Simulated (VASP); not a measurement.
# Mg3Ti (Pmm2) in VASP: notebook, part 2 of 2

VASP 6.6.1. Earlier steps stand in the parts before.

## 3. Phonons, optPBE-vdW

Input file POSCAR:

```
Mg3Ti
1.0
    3.0674040000      0.0000000000      0.0000000000
    0.0000000000      5.0495740000      0.0000000000
    0.0000000000      0.0000000000      5.4746370000
Ti Mg
1 3
Direct
    0.5000000000      0.0000000000      0.1672950000
    0.5000000000      0.5000000000      0.8459570000
    0.0000000000      0.5000000000      0.3230030000
    0.0000000000      0.0000000000      0.6637450000
```

Input file INCAR.step1:

```
  AGGAC = 0.0
  ALGO = Fast
  EDIFF = 1E-8
  EDIFFG = -0.002
  ENCUT = 580
  GGA = OR
  IBRION = 2
  ISIF = 3
  ISMEAR = 1
  LASPH = True
  LCHARG = False
  LREAL = False
  LUSE_VDW = True
  LWAVE = False
  NELM = 100
  NSW = 40
  PREC = Accurate
  SIGMA = 0.2
```

Input file INCAR.step2:

```
  AGGAC = 0.0
  ALGO = Fast
  EDIFF = 1E-8
  ENCUT = 580
  GGA = OR
  IBRION = 6
  ISIF = 2
  ISMEAR = 1
  LASPH = True
  LCHARG = False
  LREAL = False
  LUSE_VDW = True
  LWAVE = False
  NELM = 100
  NFREE = 2
  NSW = 1
  POTIM = 0.015
  PREC = Accurate
  SIGMA = 0.2
```

Input file KPOINTS:

```
k-points
0
Gamma
  7 4 4
```

Potentials or basis: VASP PAW PBE potentials, release 64 (Ti, Mg).

The run is started by

```
cat potpaw_PBE.64/Ti/POTCAR potpaw_PBE.64/Mg/POTCAR > POTCAR
cp INCAR.step1 INCAR
mpirun -np 1 vasp_std > vasp.out
cp CONTCAR POSCAR
cp INCAR.step2 INCAR
mpirun -np 1 vasp_std > vasp.out
```

OUTCAR:

```text
EDIFF = 1E-8
   ENCUT = 580
   GGA = OR
   IBRION = 6
   ISIF = 2
   ISMEAR = 1
   LASPH = True
   LREAL = False
   NELM = 100
   NFREE = 2
   NSW = 1
   POTIM = 0.015
   PREC = Accurate

 ion  position               nearest neighbor table
   1  0.500  0.000  0.159-   2 3.02   2 3.02   3 3.06   3 3.06   3 3.06   3 3.06   4 3.15   4 3.15
                             4 3.19   4 3.19
   2  0.500  0.500  0.855-   1 3.02   1 3.02   3 3.05   3 3.05   4 3.11   4 3.11   4 3.11   4 3.11
                             3 3.29   3 3.29
   3  0.000  0.500  0.331-   2 3.05   2 3.05   1 3.06   1 3.06   1 3.06   1 3.06   4 3.08   4 3.08
                             2 3.29   2 3.29
   4  0.000  0.000  0.656-   3 3.08   3 3.08   2 3.11   2 3.11   2 3.11   2 3.11   1 3.15   1 3.15
                             1 3.19   1 3.19

  LATTYP: Found a simple orthorhombic cell.
 ALAT       =     2.9955093725
 B/A-ratio  =     1.6639167326
 C/A-ratio  =     1.8647693822

  Lattice vectors:

 A1 = (   2.9955093725,   0.0000000000,   0.0000000000)
 A2 = (   0.0000000000,   4.9842781677,   0.0000000000)
 A3 = (   0.0000000000,   0.0000000000,   5.5859341620)

Analysis of symmetry for initial positions (statically):
=====================================================================
 Subroutine PRICEL returns:
 Original cell was already a primitive cell.

 Routine SETGRP: Setting up the symmetry group for a
 simple orthorhombic supercell.

 Subroutine GETGRP returns: Found  4 space group operations
 (whereof  4 operations were pure point group operations)
 out of a pool of  8 trial point group operations.

The static configuration has the point symmetry C_2v.

Analysis of symmetry for dynamics (positions and initial velocities):
=====================================================================
[... 393 lines left out ...]
      4       1.4451      2.00000
      5       1.5998      2.00000
      6       2.4825      1.97294
      7       2.9367     -0.05667
      8       4.4137     -0.00000
      9       4.4766     -0.00000
[... 265 lines left out ...]
 k-point    24 :       0.4286    0.5000    0.2500
  band No.  band energies     occupation
      1       0.1341      2.00000
      2       0.7505      2.00000
      3       1.7143      2.00000
      4       1.8539      2.00000
      5       2.4418      2.04810
      6       2.8079      0.00061
      7       3.1930     -0.00065
      8       3.3615     -0.00000
      9       4.1294     -0.00000

 [... further k-points ...]

------------------------ aborting loop because EDIFF is reached ----------------------------------------

  FORCE on cell =-STRESS in cart. coord.  units (eV):
  Direction    XX          YY          ZZ          XY          YZ          ZX
  --------------------------------------------------------------------------------------
  -------------------------------------------------------------------------------------
  Total       -0.0170510     -0.0066016      0.0281244      0.0000000      0.0000000      0.0000000
  in kB       -0.3275612     -0.1268214      0.5402884      0.0000000      0.0000000      0.0000000
  external PRESSURE =       0.0286353 kB  Pullay stress =       0.0000000 kB
[... 23 lines left out ...]
  energy  without entropy=       -4.6011199270  energy(sigma->0) =       -4.60680731

Total vdW correction in eV:      3.6007537

 INTERNAL STRAIN TENSORS FROM DISPLACED ATOMS
 ============================================

 INTERNAL STRAIN TENSOR FOR ION    1 for displacements in x,y,z  (eV/Angst):
          X           Y           Z          XY          YZ          ZX
  --------------------------------------------------------------------------------
  x     0.00000     0.00000     0.00000     0.00000     0.00000     3.91930
  y     0.00000     0.00000     0.00000     0.00000    -0.39801     0.00000
  z     2.59473    -0.43207    -1.73591     0.00000     0.00000     0.00000

 INTERNAL STRAIN TENSOR FOR ION    4 for displacements in x,y,z  (eV/Angst):
          X           Y           Z          XY          YZ          ZX
  --------------------------------------------------------------------------------
  x     0.00000     0.00000     0.00000     0.00000     0.00000     0.96919
  y     0.00000     0.00000     0.00000     0.00000     0.09088     0.00000
  z     1.27139     0.28641    -1.35454     0.00000     0.00000     0.00000

 Eigenvectors and eigenvalues of the dynamical matrix
 ----------------------------------------------------

   1 f  =    8.333698 THz    52.362166 2PiTHz  277.982227 cm-1    34.465388 meV
             X         Y         Z           dx          dy          dz
      1.497755  0.000000  0.888669    -0.000000    0.266831    0.000000
      1.497755  2.492139  4.773194    -0.000000   -0.569725    0.000000
      0.000000  2.492139  1.847578     0.000000   -0.443280    0.000000
      0.000000  0.000000  3.662426     0.000000    0.638527    0.000000
[... 71 lines left out ...]
  12 f/i=    0.002444 THz     0.015357 2PiTHz    0.081530 cm-1     0.010108 meV
             X         Y         Z           dx          dy          dz
      1.497755  0.000000  0.888669     0.628927    0.000000   -0.000000
      1.497755  2.492139  4.773194     0.449242    0.000000   -0.000000
      0.000000  2.492139  1.847578     0.448618    0.000000   -0.000000
      0.000000  0.000000  3.662426     0.448747    0.000000   -0.000000

 ELASTIC MODULI CONTR FROM IONIC RELAXATION (kBar)
 Direction    XX          YY          ZZ          XY          YZ          ZX
 --------------------------------------------------------------------------------
 XX        -119.4111     -0.8060     77.6233      0.0000      0.0000     -0.0000
 YY          -0.8060     -7.0288    -16.4239      0.0000      0.0000      0.0000
 ZZ          77.6233    -16.4239   -101.3963      0.0000     -0.0000      0.0000
 XY           0.0000      0.0000      0.0000      0.0000      0.0000      0.0000
 YZ           0.0000      0.0000     -0.0000      0.0000    -12.5785     -0.0000
 ZX          -0.0000      0.0000      0.0000      0.0000     -0.0000   -392.6567
 --------------------------------------------------------------------------------
```

It took 31 min on 1 thread of Intel Xeon 6975P-C (Granite Rapids), shared host; peak memory 0.55 GiB.

Results:

```yaml
Relaxed_volume: 20.85 Å³/atom
Relaxed_cell: a = 2.996 Å, b = 4.984 Å, c = 5.586 Å, α = 90.00°, β = 90.00°, γ = 90.00°
Space_group_after_relaxing_to_0.05_Å: Pmm2 (No. 25)
Highest_phonon_frequency_at_Γ_LO-TO_splitting_left_out: 278 cm⁻¹
```

Step by step:
| step | energy change (eV) | largest force (eV/Å) | pressure (GPa) | volume (Å³) |
| --- | --- | --- | --- | --- |
| 1 | 0.0000 | 0.0256 | -0.76 | 84.80 |
| 2 | -0.0063 | 0.0402 | -0.03 | 83.57 |
| 3 | -0.0067 | 0.0473 | 0.20 | 83.19 |
| 4 | -0.0078 | 0.0421 | 0.09 | 83.37 |
| 5 | -0.0084 | 0.0559 | -0.11 | 83.69 |
| 6 | -0.0093 | 0.0574 | -0.11 | 83.66 |
| 7 | -0.0112 | 0.0607 | -0.08 | 83.58 |
| 8 | -0.0093 | 0.0639 | -0.01 | 83.38 |
| 9 | -0.0116 | 0.0614 | -0.07 | 83.53 |
| 10 | -0.0132 | 0.0231 | 0.07 | 83.28 |
| 11 | -0.0133 | 0.0182 | 0.10 | 83.24 |
| 12 | -0.0134 | 0.0083 | -0.08 | 83.53 |
| 13 | -0.0134 | 0.0100 | -0.05 | 83.48 |
| 14 | -0.0135 | 0.0052 | 0.00 | 83.41 |
| 15 | -0.0135 | 0.0048 | 0.00 | 83.41 |
| 16 | -0.0135 | 0.0030 | 0.01 | 83.40 |
| 17 | -0.0135 | 0.0059 | 0.01 | 83.39 |
| 18 | -0.0135 | 0.0067 | 0.01 | 83.39 |
| 19 | -0.0135 | 0.0036 | -0.02 | 83.43 |
| 20 | -0.0135 | 0.0034 | -0.02 | 83.43 |
| 21 | -0.0135 | 0.0013 | 0.01 | 83.39 |
| 22 | -0.0135 | 0.0006 | 0.00 | 83.40 |

Final structure:
```xyz
4
Lattice="2.9955 0.0000 0.0000 0.0000 4.9843 0.0000 0.0000 0.0000 5.5859" Properties=species:S:1:pos:R:3 pbc="T T T"
Ti    1.4978    0.0000    0.8887
Mg    1.4978    2.4921    4.7732
Mg    0.0000    2.4921    1.8476
Mg    0.0000    0.0000    3.6624
```

Phonon frequencies in cm⁻¹ (negative: imaginary):
```
              q point                               frequencies
(0.000, 0.000, 0.000)  0 0 0 80 137 153 173 195 217 221 245 278
```

Caveat: the PAW data sets were made with another functional, which shifts forces and pressure a little.

## 4. Band structure, revTPSS+D3

Input file INCAR:

```
PREC = Accurate
ENCUT = 520
EDIFF = 1E-6
ISMEAR = -4
SIGMA = 0.1
LREAL = F
LASPH = T
NELM = 80
ALGO = Normal
ISIF = 2
LWAVE = F
LCHARG = F
LMAXMIX = 4
METAGGA = RTPSS
LMIXTAU = T
IVDW = 11
VDW_S6 = 1.0
VDW_S8 = 1.3666
VDW_SR = 1.3491
VDW_SR8 = 1.0
NBANDS = 25
```

Input file KPOINTS:

```
Automatic mesh
0
Gamma
  9 5 5
```

Input file POSCAR:

```
Mg3Ti
3.0674
    1.000001304036      0.000000000000      0.000000000000
    0.000000000000      1.646206559301      0.000000000000
    0.000000000000      0.000000000000      1.784780921953
Ti Mg
1 3
Direct
    0.5000000000      0.0000000000      0.1672950000
    0.5000000000      0.5000000000      0.8459570000
    0.0000000000      0.5000000000      0.3230030000
    0.0000000000      0.0000000000      0.6637450000
```

Input file KPOINTS_OPT:

```
path GXSYGZURTZ,YT,UX,SR
20
line-mode
reciprocal
 0.0000000000  0.0000000000  0.0000000000  G
 0.5000000000  0.0000000000  0.0000000000  X

 0.5000000000  0.0000000000  0.0000000000  X
 0.5000000000  0.5000000000  0.0000000000  S

 0.5000000000  0.5000000000  0.0000000000  S
 0.0000000000  0.5000000000  0.0000000000  Y

 0.0000000000  0.5000000000  0.0000000000  Y
 0.0000000000  0.0000000000  0.0000000000  G

 0.0000000000  0.0000000000  0.0000000000  G
 0.0000000000  0.0000000000  0.5000000000  Z

 0.0000000000  0.0000000000  0.5000000000  Z
 0.5000000000  0.0000000000  0.5000000000  U

 0.5000000000  0.0000000000  0.5000000000  U
 0.5000000000  0.5000000000  0.5000000000  R

 0.5000000000  0.5000000000  0.5000000000  R
 0.0000000000  0.5000000000  0.5000000000  T

 0.0000000000  0.5000000000  0.5000000000  T
 0.0000000000  0.0000000000  0.5000000000  Z

 0.0000000000  0.5000000000  0.0000000000  Y
 0.0000000000  0.5000000000  0.5000000000  T

 0.5000000000  0.0000000000  0.5000000000  U
 0.5000000000  0.0000000000  0.0000000000  X

 0.5000000000  0.5000000000  0.0000000000  S
 0.5000000000  0.5000000000  0.5000000000  R
```

Potentials or basis: VASP PAW PBE potentials, release 64 (Ti_pv, Mg_pv).

The run is started by

```
cat potpaw_PBE.64/Ti_pv/POTCAR potpaw_PBE.64/Mg_pv/POTCAR > POTCAR
mpirun -np 1 vasp_std > vasp.out
```

Wall time 9 min (1 thread of Intel Xeon 6975P-C (Granite Rapids), shared host); peak memory 0.3 GiB.

The run converged. Its results:

* Free energy: -17.0946 eV
* Pressure: -4.3 GPa
* Largest force: 0.074 eV/Å
* Band gap along the path: none (metal or under the smearing width)
* Dispersion energy per atom: -0.341 eV

Forces in eV/Å, atoms in the order of the input:
```
Ti   0.000  0.000  0.008
Mg   0.000  0.000  0.074
Mg   0.000  0.000 -0.019
Mg   0.000  0.000 -0.062
```

Stress tensor (GPa, compression positive):
```
-4.31  0.00  0.00
 0.00 -5.30  0.00
 0.00  0.00 -3.14
```

Levels at the corners of the path, in eV from the Fermi level:
| point | band 13 | band 14 | band 15 | band 16 | band 17 | band 18 | band 19 | band 20 | band 21 | band 22 |
| --- | --- | --- | --- | --- | --- | --- | --- | --- | --- | --- |
| Γ | -6.76 | -2.53 | -1.73 | -1.25 | -1.19 | -0.10 | 0.34 | 1.75 | 1.81 | 2.69 |
| X | -3.00 | -2.76 | -0.87 | -0.69 | -0.46 | 0.74 | 2.00 | 2.00 | 2.58 | 2.60 |
| X | -3.00 | -2.76 | -0.87 | -0.69 | -0.46 | 0.74 | 2.00 | 2.00 | 2.58 | 2.60 |
| S | -2.35 | -1.63 | -1.53 | -1.01 | -0.65 | 0.38 | 0.63 | 0.68 | 2.76 | 3.04 |
| S | -2.35 | -1.63 | -1.53 | -1.01 | -0.65 | 0.38 | 0.63 | 0.68 | 2.76 | 3.04 |
| Y | -5.44 | -5.06 | -1.46 | -1.10 | -0.81 | -0.33 | 0.12 | 1.71 | 1.81 | 2.66 |
| Y | -5.44 | -5.06 | -1.46 | -1.10 | -0.81 | -0.33 | 0.12 | 1.71 | 1.81 | 2.66 |
| Γ | -6.76 | -2.53 | -1.73 | -1.25 | -1.19 | -0.10 | 0.34 | 1.75 | 1.81 | 2.69 |
| Γ | -6.76 | -2.53 | -1.73 | -1.25 | -1.19 | -0.10 | 0.34 | 1.75 | 1.81 | 2.69 |
| Z | -5.61 | -5.34 | -1.24 | -1.08 | -0.10 | 0.22 | 0.53 | 1.76 | 1.79 | 2.22 |
| Z | -5.61 | -5.34 | -1.24 | -1.08 | -0.10 | 0.22 | 0.53 | 1.76 | 1.79 | 2.22 |
| U | -2.37 | -1.91 | -1.70 | -1.33 | -0.58 | 0.46 | 0.56 | 0.81 | 3.23 | 3.27 |
| U | -2.37 | -1.91 | -1.70 | -1.33 | -0.58 | 0.46 | 0.56 | 0.81 | 3.23 | 3.27 |
| R | -1.73 | -1.46 | -0.89 | -0.73 | -0.55 | -0.47 | 0.11 | 0.21 | 0.78 | 2.06 |
| R | -1.73 | -1.46 | -0.89 | -0.73 | -0.55 | -0.47 | 0.11 | 0.21 | 0.78 | 2.06 |
| T | -4.46 | -4.11 | -4.00 | -3.46 | -0.06 | 0.23 | 0.87 | 1.71 | 1.79 | 4.92 |
| T | -4.46 | -4.11 | -4.00 | -3.46 | -0.06 | 0.23 | 0.87 | 1.71 | 1.79 | 4.92 |
| Z | -5.61 | -5.34 | -1.24 | -1.08 | -0.10 | 0.22 | 0.53 | 1.76 | 1.79 | 2.22 |
| Y | -5.44 | -5.06 | -1.46 | -1.10 | -0.81 | -0.33 | 0.12 | 1.71 | 1.81 | 2.66 |
| T | -4.46 | -4.11 | -4.00 | -3.46 | -0.06 | 0.23 | 0.87 | 1.71 | 1.79 | 4.92 |
| U | -2.37 | -1.91 | -1.70 | -1.33 | -0.58 | 0.46 | 0.56 | 0.81 | 3.23 | 3.27 |
| X | -3.00 | -2.76 | -0.87 | -0.69 | -0.46 | 0.74 | 2.00 | 2.00 | 2.58 | 2.60 |
| S | -2.35 | -1.63 | -1.53 | -1.01 | -0.65 | 0.38 | 0.63 | 0.68 | 2.76 | 3.04 |
| R | -1.73 | -1.46 | -0.89 | -0.73 | -0.55 | -0.47 | 0.11 | 0.21 | 0.78 | 2.06 |

Caveat: the PAW data sets were made with another functional, which shifts forces and pressure a little; pairwise dispersion overbinds metals, which lowers pressure and volume.

## 5. The reference run

An earlier run on the cell as given: functional PBE; potentials or basis VASP PAW PBE potentials, release 64 (Ti_sv, Mg); cutoff 520 eV; k mesh 9 × 5 × 5; occupations fermi-dirac, width 0.05 eV; no spin polarisation.

* Pressure: -0.5 GPa
* Largest force: 0.038 eV/Å
* Band gap on the k mesh: none (metal or under the smearing width)

## 6. Overview

```csv
task,level,potentials or basis,cell,k mesh,cutoff (eV),smearing,wannier functions beyond the filled bands,centre of the SCDM window over the Fermi level (eV),width of the SCDM window (eV),other keys,pressure (GPa),largest force (eV/Å)
Wannier functions by SCDM,BLYP+D3(BJ),"VASP PAW PBE potentials, release 64 (Ti_sv, Mg)",as given,9 × 5 × 5,520,methfessel-paxton 0.2 eV,6,1,2,-,-,-
phonons,optPBE-vdW,"VASP PAW PBE potentials, release 64 (Ti, Mg)",relaxed,7 × 4 × 4,580,methfessel-paxton 0.2 eV,-,-,-,-,-,-
band structure,revTPSS+D3,"VASP PAW PBE potentials, release 64 (Ti_pv, Mg_pv)",as given,9 × 5 × 5,520,"tetrahedron, uncorrected 0.1 eV",-,-,-,ISMEAR = -4; SIGMA = 0.1,-4.3,0.07
single point,PBE,"VASP PAW PBE potentials, release 64 (Ti_sv, Mg)",as given,9 × 5 × 5,520,fermi-dirac 0.05 eV,-,-,-,-,-0.5,0.04
```

Alike in all rows: no spin polarisation.

Caveats: the PAW data sets were made with another functional, which shifts forces and pressure a little (some runs); pairwise dispersion overbinds metals, which lowers pressure and volume (some runs).

Absolute energies hang on the potentials; compare differences alone.
